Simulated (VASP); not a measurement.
# TiNbC2 (R-3m) in VASP: single point with PBEsol

Aim: the single point of TiNbC2 with PBEsol.

Everything below comes from runs of VASP 6.6.1. Logs are shortened: lines on timing, memory, paths and dates and some standing lists are left out, and cuts for length are marked.

## (1) The cell of the first run

It takes space group R-3m (No. 166, trigonal). Conventional cell: a = 3.130 Å, b = 3.130 Å, c = 15.290 Å, α = 90.00°, β = 90.00°, γ = 120.00°. Within 3.0 Å of Nb (site symmetry -3m) lie 6 C at 2.23 Å. Ti (site symmetry -3m) has 6 C at 2.19 Å within 2.9 Å. Within 2.9 Å of C (site symmetry 3m) lie 3 Ti at 2.19 Å and 3 Nb at 2.23 Å.

## (2) Single point, PBEsol

POSCAR reads:

```
TiNbC2
1.0
    1.5652178648      0.9036789556      5.0966946444
   -1.5652178648      0.9036789556      5.0966946444
    0.0000000000     -1.8073579112      5.0966946444
Nb Ti C
1 1 2
Direct
    0.0000000000      0.0000000000      0.0000000000
    0.5000000000      0.5000000000      0.5000000000
    0.2475688000      0.2475688000      0.2475688000
    0.7524312000      0.7524312000      0.7524312000
```

INCAR.step1 reads:

```
SYSTEM = TiNbC2
ALGO     = Normal         ! electronic algorithm
EDIFF    = 1E-6           ! SCF threshold, eV
ENCUT    = 520            ! plane-wave cutoff, eV
GGA      = PS             ! functional
GGA_COMPAT= .False.      
ISIF     = 2              ! what is computed and relaxed
ISMEAR   = -1             ! smearing method
LASPH    = .True.         ! aspherical terms in the spheres
LCHARG   = .True.         ! write CHGCAR
LMAXMIX  = 4              ! l up to which the mixer works
LORBIT   = 11             ! projections on sites
LREAL    = .False.        ! projectors in reciprocal space
LWAVE    = .False.        ! write WAVECAR
NBANDS   = 24             ! bands
NEDOS    = 2001           ! points of the DOS
NELM     = 120            ! most SCF steps
PREC     = Accurate       ! precision mode
SIGMA    = 0.05           ! smearing width, eV
```

KPOINTS.step1 reads:

```
k-points
0
Gamma
  10 10 10
  0 0 0
```

INCAR.step2 reads:

```
SYSTEM = TiNbC2
ALGO     = Normal         ! electronic algorithm
EDIFF    = 1E-6           ! SCF threshold, eV
ENCUT    = 520            ! plane-wave cutoff, eV
GGA      = PS             ! functional
GGA_COMPAT= .False.      
ICHARG   = 11             ! starting density
ISIF     = 2              ! what is computed and relaxed
ISMEAR   = -5             ! smearing method
LASPH    = .True.         ! aspherical terms in the spheres
LCHARG   = .False.        ! write CHGCAR
LMAXMIX  = 4              ! l up to which the mixer works
LORBIT   = 10             ! projections on sites
LREAL    = .False.        ! projectors in reciprocal space
LWAVE    = .False.        ! write WAVECAR
NBANDS   = 24             ! bands
NEDOS    = 1001           ! points of the DOS
NELM     = 120            ! most SCF steps
PREC     = Accurate       ! precision mode
SIGMA    = 0.05           ! smearing width, eV
```

KPOINTS.step2 reads:

```
k-points
0
Gamma
  15 15 15
  0 0 0
```

Potentials or basis: VASP PAW PBE potentials, release 64 (Nb_sv, Ti_sv, C).

The run is started by

```sh
$ cat potpaw_PBE.64/Nb_sv/POTCAR potpaw_PBE.64/Ti_sv/POTCAR potpaw_PBE.64/C/POTCAR > POTCAR
$ cp INCAR.step1 INCAR
$ cp KPOINTS.step1 KPOINTS
$ mpirun -np 1 vasp_std > vasp.out
$ cp INCAR.step2 INCAR
$ cp KPOINTS.step2 KPOINTS
$ mpirun -np 1 vasp_std > vasp.out
```

OUTCAR:

```text
SYSTEM = TiNbC2
   EDIFF = 1E-6
   ENCUT = 520
   GGA = PS
   ICHARG = 11
   ISIF = 2
   ISMEAR = -5
   LASPH = .True.
   LORBIT = 10
   LREAL = .False.
   NELM = 120
   PREC = Accurate

 ion  position               nearest neighbor table
   1  0.000  0.000  0.000-   4 2.23   4 2.23   3 2.23   3 2.23   4 2.23   3 2.23
   2  0.500  0.500  0.500-   3 2.19   3 2.19   4 2.19   4 2.19   3 2.19   4 2.19
   3  0.248  0.248  0.248-   2 2.19   2 2.19   2 2.19   1 2.23   1 2.23   1 2.23
   4  0.752  0.752  0.752-   2 2.19   2 2.19   2 2.19   1 2.23   1 2.23   1 2.23

  LATTYP: Found a trigonal (rhomboedric) cell.
 ALAT       =     5.4076648303
 COS(alpha) =     0.8324439723

  Lattice vectors:

 A1 = (   1.5652178648,   0.9036789556,   5.0966946444)
 A2 = (  -1.5652178648,   0.9036789556,   5.0966946444)
 A3 = (   0.0000000000,  -1.8073579112,   5.0966946444)

Analysis of symmetry for initial positions (statically):
=====================================================================
 Subroutine PRICEL returns:
 Original cell was already a primitive cell.

 Routine SETGRP: Setting up the symmetry group for a
 trigonal (rhombohedral) supercell.

 Subroutine GETGRP returns: Found 12 space group operations
 (whereof 12 operations were pure point group operations)
 out of a pool of 12 trial point group operations.

The static configuration has the point symmetry D_3d.

Analysis of symmetry for dynamics (positions and initial velocities):
=====================================================================
 Subroutine PRICEL returns:
 Original cell was already a primitive cell.

 Routine SETGRP: Setting up the symmetry group for a
 trigonal (rhombohedral) supercell.

 Subroutine GETGRP returns: Found 12 space group operations
 (whereof 12 operations were pure point group operations)
 out of a pool of 12 trial point group operations.

The dynamic configuration has the point symmetry D_3d.

 Subroutine INISYM returns: Found 12 space group operations
 (whereof 12 operations are pure point group operations),
 and found     1 'primitive' translations

----------------------------------------------------------------------------------------

                                     Primitive cell

  volume of cell :      43.2543

[... 100 lines left out ...]
   ISIF   =      2    stress and relaxation
   ISYM   =      2    0-nonsym 1-usesym 2-fastsym
   POTIM  = 0.5000    time-step for ionic-motion
   TEBEG  =    0.0;   TEEND  =   0.0 temperature during run
   PSTRESS=    0.0 pullay stress
   NELECT =      33.0000    total number of electrons
   NUPDOWN=      -1.0000    fix difference up-down
   EMIN   =  10.00;   EMAX   =-10.00  energy-range for DOS
   EFERMI =   0.00;   METHOD = LEGACY
   ISMEAR =    -5;   SIGMA  =   0.05  broadening in eV -4-tet -1-fermi 0-gaus
   EFERMI_NEDOS =   21; number of points for ismear=-14 and -15
   IALGO  =     38    algorithm
   IMIX   =      4    mixing-type and parameters
     AMIX     =   0.40;   BMIX     =  1.00
     AMIX_MAG =   1.60;   BMIX_MAG =  1.00
  volume/ion in A,a.u.               =      10.81        72.97
  Fermi-wavevector in a.u.,A,eV,Ry     =   1.495902  2.826845 30.446075  2.237723
  Thomas-Fermi vector in A             =   2.607987
   LORBIT       =     10    0 simple, 1 ext, 2 COOP (PROOUT), +10 PAW based schemes
   GGA     = PS    functional components
   LHFCALC =     F    Hartree Fock is set to
   AEXX    =    0.0000 exact exchange contribution
   IVDW    =     0    specifies the selected vdW correction
   LEPSILON=     F    determine dielectric tensor
   LRPA    =     F    only Hartree local field effects (RPA)
 non-spin polarized calculation
 Fermi weights with tetrahedron method with Bloechl corrections
  energy-cutoff  :      520.00
  volume of cell :       43.25
 maximum number of plane-waves:      1183

 number of electron      33.0000002 magnetization

 Free energy of the ion-electron system (eV)
  ---------------------------------------------------
  ext. energy  EPLUGINS =         0.00000000
  ---------------------------------------------------
  free energy    TOTEN  =       -41.74446709 eV

  energy without entropy =      -41.74446709  energy(sigma->0) =      -41.74446709

 E-fermi :  10.8976     XC(G=0): -12.9753

 val. band max:       10.9806160422   @ k =  -0.4667   0.4000   0.2000
 cond. band min:      10.8451210575   @ k =   0.2000   0.2000   0.2000
 fundamental gap:     -0.1354949848
 Fermi energy:        10.8975797801

 k-point     1 :       0.0000    0.0000    0.0000
  band No.  band energies     occupation
      1     -45.9988      2.00000
      2     -44.4740      2.00000
      3     -22.4746      2.00000
      4     -22.2101      2.00000
      5     -22.2101      2.00000
      6     -20.6119      2.00000
[... 637 lines left out ...]
     23      14.2692      0.00000
     24      15.2331      0.00000

 [... further k-points ...]

------------------------ aborting loop because EDIFF is reached ----------------------------------------

  FORCE on cell =-STRESS in cart. coord.  units (eV):
  Direction    XX          YY          ZZ          XY          YZ          ZX
  --------------------------------------------------------------------------------------
  -------------------------------------------------------------------------------------
  Total       -2.4856407     -2.4856407     -2.4423060      0.0000000      0.0000000     -0.0000000
  in kB      -92.0704146    -92.0704146    -90.4652598      0.0000000      0.0000000     -0.0000000
  external PRESSURE =     -91.5353630 kB  Pullay stress =       0.0000000 kB

 VOLUME and BASIS-vectors are now :
 -----------------------------------------------------------------------------
  energy-cutoff  :      520.00
  volume of cell :       43.25
      direct lattice vectors                 reciprocal lattice vectors
     1.565217865  0.903678956  5.096694644     0.319444348  0.184431280  0.065401865
    -1.565217865  0.903678956  5.096694644    -0.319444348  0.184431280  0.065401865
     0.000000000 -1.807357911  5.096694644     0.000000000 -0.368862560  0.065401865

 POSITION                                       TOTAL-FORCE (eV/Angst)
 -----------------------------------------------------------------------------------
      0.00000      0.00000      0.00000         0.000000     -0.000000     -0.000000
      0.00000      0.00000      7.64504         0.000000     -0.000000     -0.000000
      0.00000      0.00000      3.78535         0.000000      0.000000      0.245252
      0.00000      0.00000     11.50474         0.000000     -0.000000     -0.245252
 -----------------------------------------------------------------------------------
    total drift:                                0.000000      0.000000     -0.000000

  FREE ENERGIE OF THE ION-ELECTRON SYSTEM (eV)
  ---------------------------------------------------
  free  energy   TOTEN  =       -41.7444670862 eV

  energy  without entropy=      -41.7444670862  energy(sigma->0) =      -41.74446709

 total charge

# of ion       s       p       d       tot
------------------------------------------
    1        2.174   6.088   2.374  10.635
    2        2.186   6.231   1.944  10.361
    3        0.879   1.500   0.000   2.379
    4        0.879   1.500   0.000   2.379
--------------------------------------------------
tot          6.117  15.319   4.318  25.755
```

OUTCAR.step1:

```text
SYSTEM = TiNbC2
   EDIFF = 1E-6
   ENCUT = 520
   GGA = PS
   ISIF = 2
   ISMEAR = -1
   LASPH = .True.
   LORBIT = 11
   LREAL = .False.
   NELM = 120
   PREC = Accurate
[... 878 lines left out ...]

  FREE ENERGIE OF THE ION-ELECTRON SYSTEM (eV)
  ---------------------------------------------------
  free  energy   TOTEN  =       -41.7458600543 eV

  energy  without entropy=      -41.7328036249  energy(sigma->0) =      -41.73933184

 total charge

# of ion       s       p       d       tot
------------------------------------------
    1        2.174   6.088   2.374  10.636
    2        2.186   6.231   1.945  10.361
    3        0.879   1.500   0.000   2.379
    4        0.879   1.500   0.000   2.379
--------------------------------------------------
tot          6.118  15.319   4.319  25.755
```

Wall time 20 min (1 thread of Intel Xeon Platinum 8375C at 2.90GHz (Ice Lake), shared host); peak memory 0.53 GiB.

Results:

```yaml
Valence_electrons_inside_the_program's_atomic_spheres: Nb 10.63; Ti 10.36; C 2.38
```

Caveat: the PAW data sets were made with another functional, which shifts forces and pressure a little.
